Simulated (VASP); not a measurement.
# BaZn (Pm-3m) in VASP: notebook

Runs on BaZn. Level: PBEsol. Tasks: single point, relaxation of cell and atoms.

Everything below comes from runs of VASP 6.6.1. Logs are shortened: lines on timing, memory, paths and dates and some standing lists are left out, and cuts for length are marked.

## 1. Starting point

The structure is cubic, space group Pm-3m (No. 221). The conventional cell has a = 3.991 Å, b = 3.991 Å, c = 3.991 Å, α = 90.00°, β = 90.00°, γ = 90.00°. Ba (site symmetry m-3m) is surrounded by 8 Zn at 3.46 Å. Zn (site symmetry m-3m) has 8 Ba at 3.46 Å as nearest neighbours.

The cell comes from a database or a generator and needn't be the stable form of this composition.

## 2. Single point, PBEsol

Input file INCAR:

```
PREC = Accurate
ENCUT = 520
EDIFF = 1E-7
ISMEAR = 0
SIGMA = 0.1
LREAL = F
LASPH = T
NELM = 60
ALGO = Fast
ISIF = 2
LWAVE = F
LCHARG = F
GGA = PS
NBANDS = 18
```

Input file KPOINTS:

```
regular mesh
0
Gamma
  10 10 10
```

Input file POSCAR:

```
BaZn
1.0
    3.9907086891      0.0000000000      0.0000000000
    0.0000000000      3.9907086891      0.0000000000
    0.0000000000      0.0000000000      3.9907086891
Ba Zn
1 1
Direct
    0.0000000000      0.0000000000      0.0000000000
    0.5000000000      0.5000000000      0.5000000000
```

Potentials or basis: VASP PAW PBE potentials, release 64 (Ba_sv, Zn).

Command:

```console
$ cat potpaw_PBE.64/Ba_sv/POTCAR potpaw_PBE.64/Zn/POTCAR > POTCAR
$ mpirun -np 1 vasp_std > vasp.out
```

OUTCAR:

```text
PREC = Accurate
   ENCUT = 520
   EDIFF = 1E-7
   ISMEAR = 0
   LREAL = F
   LASPH = T
   NELM = 60
   ISIF = 2
   GGA = PS

 ion  position               nearest neighbor table
   1  0.000  0.000  0.000-   2 3.46   2 3.46   2 3.46   2 3.46   2 3.46   2 3.46   2 3.46   2 3.46

   2  0.500  0.500  0.500-   1 3.46   1 3.46   1 3.46   1 3.46   1 3.46   1 3.46   1 3.46   1 3.46

  LATTYP: Found a simple cubic cell.
 ALAT       =     3.9907086891

  Lattice vectors:

 A1 = (   3.9907086891,   0.0000000000,   0.0000000000)
 A2 = (   0.0000000000,   3.9907086891,   0.0000000000)
 A3 = (   0.0000000000,   0.0000000000,   3.9907086891)

Analysis of symmetry for initial positions (statically):
=====================================================================
 Subroutine PRICEL returns:
 Original cell was already a primitive cell.

 Routine SETGRP: Setting up the symmetry group for a
 simple cubic supercell.

 Subroutine GETGRP returns: Found 48 space group operations
 (whereof 48 operations were pure point group operations)
 out of a pool of 48 trial point group operations.

The static configuration has the point symmetry O_h .

Analysis of symmetry for dynamics (positions and initial velocities):
=====================================================================
 Subroutine PRICEL returns:
 Original cell was already a primitive cell.

 Routine SETGRP: Setting up the symmetry group for a
 simple cubic supercell.

 Subroutine GETGRP returns: Found 48 space group operations
 (whereof 48 operations were pure point group operations)
 out of a pool of 48 trial point group operations.

The dynamic configuration has the point symmetry O_h .

 Subroutine INISYM returns: Found 48 space group operations
 (whereof 48 operations are pure point group operations),
 and found     1 'primitive' translations

----------------------------------------------------------------------------------------

                                     Primitive cell

  volume of cell :      63.5551

  direct lattice vectors                    reciprocal lattice vectors
     3.990708689  0.000000000  0.000000000     0.250582059  0.000000000  0.000000000
     0.000000000  3.990708689  0.000000000     0.000000000  0.250582059  0.000000000
     0.000000000  0.000000000  3.990708689     0.000000000  0.000000000  0.250582059

  length of vectors
     3.990708689  3.990708689  3.990708689     0.250582059  0.250582059  0.250582059

  position of ions in fractional coordinates (direct lattice)
     0.000000000  0.000000000  0.000000000
     0.500000000  0.500000000  0.500000000

  ion indices of the primitive-cell ions
   primitive index   ion index
                 1           1
                 2           2

----------------------------------------------------------------------------------------

 KPOINTS: regular mesh

Automatic generation of k-mesh.
 Grid dimensions read from file:
 generate k-points for:   10   10   10

 Generating k-lattice:

  Cartesian coordinates                     Fractional coordinates (reciprocal lattice)
     0.025058206  0.000000000  0.000000000     0.100000000  0.000000000  0.000000000
     0.000000000  0.025058206  0.000000000     0.000000000  0.100000000  0.000000000
     0.000000000  0.000000000  0.025058206     0.000000000  0.000000000  0.100000000

  Length of vectors
     0.025058206  0.025058206  0.025058206

  Shift w.r.t. Gamma in fractional coordinates (k-lattice)
     0.000000000  0.000000000  0.000000000

 Subroutine IBZKPT returns following result:
 ===========================================

 Found     56 irreducible k-points:

 Following reciprocal coordinates:
            Coordinates               Weight
  0.000000  0.000000  0.000000      1.000000
  0.100000  0.000000  0.000000      6.000000
  0.200000  0.000000  0.000000      6.000000
  0.300000  0.000000  0.000000      6.000000
  0.400000  0.000000  0.000000      6.000000
  0.500000  0.000000  0.000000      3.000000
[... 16 lines left out ...]
  0.200000  0.100000  0.100000     24.000000
  0.300000  0.100000  0.100000     24.000000
 [... further k-points ...]
   k-points           NKPTS =     56   k-points in BZ     NKDIM =     56   number of bands    NBANDS=     18
   number of dos      NEDOS =    301   number of ions     NIONS =      2
   total plane-waves  NPLWV =  27000
   dimension x,y,z NGX =    30 NGY =   30 NGZ =   30
   dimension x,y,z NGXF=    60 NGYF=   60 NGZF=   60
   ions per type =               1   1
   NGX,Y,Z   is equivalent  to a cutoff of  12.50, 12.50, 12.50 a.u.
   NGXF,Y,Z  is equivalent  to a cutoff of  24.99, 24.99, 24.99 a.u.
 SYSTEM =  unknown system
   PREC   = accura    normal or accurate (medium, high low for compatibility)
   ISTART =      0    job   : 0-new  1-cont  2-samecut
   ICHARG =      2    charge: 1-file 2-atom 10-const
   ISPIN  =      1    spin polarized calculation?
   LNONCOLLINEAR =      F non collinear calculations
   LSORBIT =      F    spin-orbit coupling
   LASPH  =      T    aspherical Exc in radial PAW
   ENCUT  =  520.0 eV  38.22 Ry    6.18 a.u.   7.42  7.42  7.42*2*pi/ulx,y,z
   NELM   =     60;   NELMIN=  2; NELMDL= -5     # of ELM steps
   EDIFF  = 0.1E-06   stopping-criterion for ELM
   LREAL  =      F    real-space projection
   EDIFFG = 0.1E-05   stopping-criterion for IOM
   NSW    =      0    number of steps for IOM
   IBRION =     -1    ionic relax: 0-MD 1-quasi-New 2-CG
   NFREE  =      0    steps in history (QN), initial steepest desc. (CG)
   ISIF   =      2    stress and relaxation
   ISYM   =      2    0-nonsym 1-usesym 2-fastsym
   POTIM  = 0.5000    time-step for ionic-motion
   TEBEG  =    0.0;   TEEND  =   0.0 temperature during run
   PSTRESS=    0.0 pullay stress
   NELECT =      22.0000    total number of electrons
   NUPDOWN=      -1.0000    fix difference up-down
   EMIN   =  10.00;   EMAX   =-10.00  energy-range for DOS
   EFERMI =   0.00;   METHOD = LEGACY
   ISMEAR =     0;   SIGMA  =   0.10  broadening in eV -4-tet -1-fermi 0-gaus
   EFERMI_NEDOS =   21; number of points for ismear=-14 and -15
   IALGO  =     68    algorithm
   IMIX   =      4    mixing-type and parameters
     AMIX     =   0.40;   BMIX     =  1.00
     AMIX_MAG =   1.60;   BMIX_MAG =  1.00
  volume/ion in A,a.u.               =      31.78       214.45
  Fermi-wavevector in a.u.,A,eV,Ry     =   1.149474  2.172190 17.977238  1.321290
  Thomas-Fermi vector in A             =   2.286143
   LORBIT       =      0    0 simple, 1 ext, 2 COOP (PROOUT), +10 PAW based schemes
   GGA     = PS    functional components
   LHFCALC =     F    Hartree Fock is set to
   AEXX    =    0.0000 exact exchange contribution
   IVDW    =     0    specifies the selected vdW correction
   LEPSILON=     F    determine dielectric tensor
   LRPA    =     F    only Hartree local field effects (RPA)
 non-spin polarized calculation
 RMM-DIIS sequential band-by-band and
 Gauss-broadening in eV      SIGMA  =   0.10
  energy-cutoff  :      520.00
  volume of cell :       63.56
 maximum number of plane-waves:      1743
 NGX is ok and might be reduce to    30
   NGX = 15   NGY = 15   NGZ = 15

 number of electron      22.0000037 magnetization

 Free energy of the ion-electron system (eV)
  ---------------------------------------------------
  ext. energy  EPLUGINS =         0.00000000
  ---------------------------------------------------
  free energy    TOTEN  =        -3.97071493 eV

  energy without entropy =       -3.96275957  energy(sigma->0) =       -3.96673725

 E-fermi :   2.2648     XC(G=0):  -9.2785

 val. band max:        2.2553360784   @ k =   0.4000   0.4000   0.2000
 cond. band min:       2.3177151159   @ k =   0.5000   0.4000   0.4000
 fundamental gap:      0.0623790375
 Fermi energy:         2.2647940851

 k-point     1 :       0.0000    0.0000    0.0000
  band No.  band energies     occupation
      1     -25.8495      2.00000
      2     -10.7714      2.00000
      3     -10.7714      2.00000
      4     -10.7714      2.00000
      5      -4.7361      2.00000
      6      -4.7361      2.00000
[... 10 lines left out ...]
     17       7.5523      0.00000
     18       7.5563      0.00000

 k-point     2 :       0.1000    0.0000    0.0000
  band No.  band energies     occupation
      1     -25.8439      2.00000
      2     -10.8566      2.00000
      3     -10.7647      2.00000
      4     -10.7647      2.00000
      5      -4.7339      2.00000
      6      -4.7252      2.00000
[... 10 lines left out ...]
     17       8.0648      0.00000
     18       8.0675      0.00000

 k-point     3 :       0.2000    0.0000    0.0000
  band No.  band energies     occupation
      1     -25.8293      2.00000
      2     -11.0689      2.00000
      3     -10.7471      2.00000
      4     -10.7471      2.00000
      5      -4.7281      2.00000
      6      -4.6975      2.00000
[... 10 lines left out ...]
     17       8.8846      0.00000
     18       8.8846      0.00000

 k-point     4 :       0.3000    0.0000    0.0000
  band No.  band energies     occupation
      1     -25.8111      2.00000
      2     -11.3128      2.00000
      3     -10.7251      2.00000
      4     -10.7251      2.00000
      5      -4.7210      2.00000
      6      -4.6643      2.00000
[... 375 lines left out ...]
      4     -10.8300      2.00000
      5      -4.7175      2.00000
      6      -4.7175      2.00000
[... 10 lines left out ...]
     17       7.9772      0.00000
     18       8.3330      0.00000

 k-point    23 :       0.2000    0.1000    0.1000
  band No.  band energies     occupation
      1     -25.8184      2.00000
      2     -11.0507      2.00000
      3     -10.8267      2.00000
      4     -10.8113      2.00000
      5      -4.7137      2.00000
      6      -4.6915      2.00000
[... 10 lines left out ...]
     17       8.7643      0.00000
     18       8.9261      0.00000

 k-point    24 :       0.3000    0.1000    0.1000
  band No.  band energies     occupation
      1     -25.8003      2.00000
      2     -11.2882      2.00000
      3     -10.8002      2.00000
      4     -10.7879      2.00000
      5      -4.7088      2.00000
      6      -4.6691      2.00000
[... 10 lines left out ...]
     17       9.1513      0.00000
     18       9.8879      0.00000

 [... further k-points ...]

------------------------ aborting loop because EDIFF is reached ----------------------------------------

  FORCE on cell =-STRESS in cart. coord.  units (eV):
  Direction    XX          YY          ZZ          XY          YZ          ZX
  --------------------------------------------------------------------------------------
  -------------------------------------------------------------------------------------
  Total        0.1583509      0.1583509      0.1583509      0.0000000      0.0000000      0.0000000
  in kB        3.9919132      3.9919132      3.9919132      0.0000000      0.0000000      0.0000000
  external PRESSURE =       3.9919132 kB  Pullay stress =       0.0000000 kB

 VOLUME and BASIS-vectors are now :
 -----------------------------------------------------------------------------
  energy-cutoff  :      520.00
  volume of cell :       63.56
      direct lattice vectors                 reciprocal lattice vectors
     3.990708689  0.000000000  0.000000000     0.250582059  0.000000000  0.000000000
     0.000000000  3.990708689  0.000000000     0.000000000  0.250582059  0.000000000
     0.000000000  0.000000000  3.990708689     0.000000000  0.000000000  0.250582059

 POSITION                                       TOTAL-FORCE (eV/Angst)
 -----------------------------------------------------------------------------------
      0.00000      0.00000      0.00000         0.000000      0.000000      0.000000
      1.99535      1.99535      1.99535         0.000000      0.000000      0.000000
 -----------------------------------------------------------------------------------
    total drift:                                0.000000      0.000000      0.000000

  FREE ENERGIE OF THE ION-ELECTRON SYSTEM (eV)
  ---------------------------------------------------
  free  energy   TOTEN  =        -3.9707149295 eV

  energy  without entropy=       -3.9627595662  energy(sigma->0) =       -3.96673725
```

Run time: 59 s. Hardware: 1 thread of Intel Xeon Platinum 8259CL at 2.50GHz (Skylake/Cascade Lake), shared host; peak memory 0.21 GiB.

Results:

| Quantity | Value |
| --- | --- |
| Free energy | -3.9707 eV |
| Pressure | 0.4 GPa |
| Band gap on the k mesh | none (metal or under the smearing width) |

Caveat: the PAW data sets were made with another functional, which shifts forces and pressure a little. The run has no spin-orbit coupling, so splittings on Ba are missing.

(Part 1 of 3 ends here.)
